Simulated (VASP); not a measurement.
# YSn3 (Pm-3m) in VASP: further runs, part 2 of 2

VASP 6.6.1.

### Step 4. Single point, PBEsol (26.60 Å³/atom)

This run uses another cell than the first one, of 26.60 Å³/atom.

The input, INCAR:

```
  ALGO = Fast
  EDIFF = 1E-6
  ENCUT = 520
  GGA = PS
  ISIF = 2
  ISMEAR = 0
  LASPH = T
  LCHARG = T
  LELF = T
  LREAL = F
  LVHAR = T
  LWAVE = F
  NBANDS = 34
  NELM = 60
  PREC = Accurate
  SIGMA = 0.1
```

The input, KPOINTS:

```
k-points
0
Gamma
  10 10 10
```

The input, POSCAR:

```
YSn3
1.0
    4.7382774426      0.0000000000      0.0000000000
    0.0000000000      4.7382774426      0.0000000000
    0.0000000000      0.0000000000      4.7382774426
Y Sn
1 3
Direct
    0.0000000000      0.0000000000      0.0000000000
    0.0000000000      0.5000000000      0.5000000000
    0.5000000000      0.0000000000      0.5000000000
    0.5000000000      0.5000000000      0.0000000000
```

Potentials or basis: VASP PAW PBE potentials, release 64 (Y_sv, Sn_d).

Launch:

```
> cat potpaw_PBE.64/Y_sv/POTCAR potpaw_PBE.64/Sn_d/POTCAR > POTCAR
> mpirun -np 1 vasp_std > vasp.out
```

OUTCAR:

```text
EDIFF = 1E-6
   ENCUT = 520
   GGA = PS
   ISIF = 2
   ISMEAR = 0
   LASPH = T
   LREAL = F
   NELM = 60
   PREC = Accurate

 ion  position               nearest neighbor table
   1  0.000  0.000  0.000-   2 3.35   3 3.35   4 3.35   2 3.35   3 3.35   2 3.35   4 3.35   2 3.35
                             3 3.35   4 3.35   3 3.35   4 3.35
   2  0.000  0.500  0.500-   1 3.35   3 3.35   4 3.35   1 3.35   4 3.35   1 3.35   3 3.35   1 3.35
                             3 3.35   4 3.35   4 3.35   3 3.35
   3  0.500  0.000  0.500-   1 3.35   2 3.35   4 3.35   1 3.35   4 3.35   2 3.35   4 3.35   4 3.35
                             1 3.35   2 3.35   1 3.35   2 3.35
   4  0.500  0.500  0.000-   1 3.35   2 3.35   3 3.35   2 3.35   3 3.35   1 3.35   3 3.35   3 3.35
                             1 3.35   2 3.35   2 3.35   1 3.35

  LATTYP: Found a simple cubic cell.
 ALAT       =     4.7382774426

  Lattice vectors:

 A1 = (   4.7382774426,   0.0000000000,   0.0000000000)
[... 179 lines left out ...]
  free energy    TOTEN  =       -21.53063145 eV

  energy without entropy =      -21.51810143  energy(sigma->0) =      -21.52436644

 E-fermi :   7.4588     XC(G=0): -10.5485

 val. band max:        7.4255902349   @ k =   0.1000   0.1000   0.0000
 cond. band min:       7.4674426239   @ k =   0.5000   0.3000   0.1000
 fundamental gap:      0.0418523890
 Fermi energy:         7.4588215311

 k-point     1 :       0.0000    0.0000    0.0000
  band No.  band energies     occupation
      1     -35.8659      2.00000
      2     -15.8770      2.00000
      3     -15.8770      2.00000
      4     -15.8770      2.00000
      5     -14.0411      2.00000
      6     -14.0405      2.00000
[... 877 lines left out ...]
     33      10.6059      0.00000
     34      11.1913      0.00000

 [... further k-points ...]

------------------------ aborting loop because EDIFF is reached ----------------------------------------

  FORCE on cell =-STRESS in cart. coord.  units (eV):
  Direction    XX          YY          ZZ          XY          YZ          ZX
  --------------------------------------------------------------------------------------
  -------------------------------------------------------------------------------------
  Total       -2.2325131     -2.2325131     -2.2325131     -0.0000000      0.0000000     -0.0000000
  in kB      -33.6235164    -33.6235164    -33.6235164     -0.0000000      0.0000000     -0.0000000
  external PRESSURE =     -33.6235164 kB  Pullay stress =       0.0000000 kB

 VOLUME and BASIS-vectors are now :
 -----------------------------------------------------------------------------
  energy-cutoff  :      520.00
  volume of cell :      106.38
      direct lattice vectors                 reciprocal lattice vectors
     4.738277443  0.000000000  0.000000000     0.211047161  0.000000000  0.000000000
     0.000000000  4.738277443  0.000000000     0.000000000  0.211047161  0.000000000
     0.000000000  0.000000000  4.738277443     0.000000000  0.000000000  0.211047161

 POSITION                                       TOTAL-FORCE (eV/Angst)
 -----------------------------------------------------------------------------------
      0.00000      0.00000      0.00000         0.000000      0.000000      0.000000
      0.00000      2.36914      2.36914         0.000000      0.000000      0.000000
      2.36914      0.00000      2.36914         0.000000      0.000000      0.000000
      2.36914      2.36914      0.00000         0.000000      0.000000      0.000000
 -----------------------------------------------------------------------------------
    total drift:                                0.000000      0.000000      0.000000

  FREE ENERGIE OF THE ION-ELECTRON SYSTEM (eV)
  ---------------------------------------------------
  free  energy   TOTEN  =       -21.5306314513 eV

  energy  without entropy=      -21.5181014312  energy(sigma->0) =      -21.52436644
```

stdout:

```text
POSCAR found type information on POSCAR Y Sn
 POSCAR found :  2 types and       4 ions
 scaLAPACK will be used
 -----------------------------------------------------------------------------
|                                                                             |
|                                                                             |
|     You enforced a specific xc type in the INCAR file but a different       |
|     I HOPE YOU KNOW WHAT YOU ARE DOING!                                     |
|                                                                             |
 -----------------------------------------------------------------------------

 LDA part: xc-table for (Slater+PW92), standard interpolation
 POSCAR, INCAR and KPOINTS ok, starting setup
 FFT: planning ... GRIDC
 FFT: planning ... GRID_SOFT
 FFT: planning ... GRID
 WAVECAR not read
 entering main loop
WARNING in EDDRMM: call to ZHEGV failed, returncode =   8  4     34
WARNING in EDDRMM: call to ZHEGV failed, returncode =   6  3     25
WARNING in EDDRMM: call to ZHEGV failed, returncode =   8  4     32
WARNING in EDDRMM: call to ZHEGV failed, returncode =   8  4     31
```

Run time: 10 min. Hardware: 1 thread of Oxide Virtual Turin-like, shared host; peak memory 0.31 GiB.

Results:

```yaml
Free_energy: -21.5306 eV
Pressure: -3.4 GPa
Band_gap_on_the_k_mesh: zero (an odd number of electrons rules out a gap without spin polarisation)
```

Caveat: the cell stands under tension; the PAW data sets were made with another functional, which shifts forces and pressure a little; spin-orbit coupling is left out, which moves the levels of the heavy elements.

### Step 5. Summary

| cell | further INCAR settings | gap on the mesh (eV) | pressure (GPa) |
| --- | --- | --- | --- |
| a = 4.666 Å, 4 atoms | ALGO = Fast; EDIFF = 1e-07; NBANDS = 34 | none | -0.8 |
| a = 4.693 Å, 4 atoms | ALGO = Fast; EDIFF = 1e-07; NBANDS = 34 | none | -1.8 |
| a = 4.738 Å, 4 atoms | ALGO = Fast; EDIFF = 1e-06; NBANDS = 34 | none | -3.4 |

Alike in all rows: task single point; level PBEsol; potentials or basis VASP PAW PBE potentials, release 64 (Y_sv, Sn_d); no spin polarisation; k mesh 10 × 10 × 10; cutoff (eV) 520; smearing gaussian 0.1 eV.

Caveats: the PAW data sets were made with another functional, which shifts forces and pressure a little; spin-orbit coupling is left out, which moves the levels of the heavy elements; the cell stands under tension (at least some runs).

Absolute energies hang on the potentials; compare differences alone.

The gap in the log of VASP goes by the Fermi energy; the results here count the filled bands.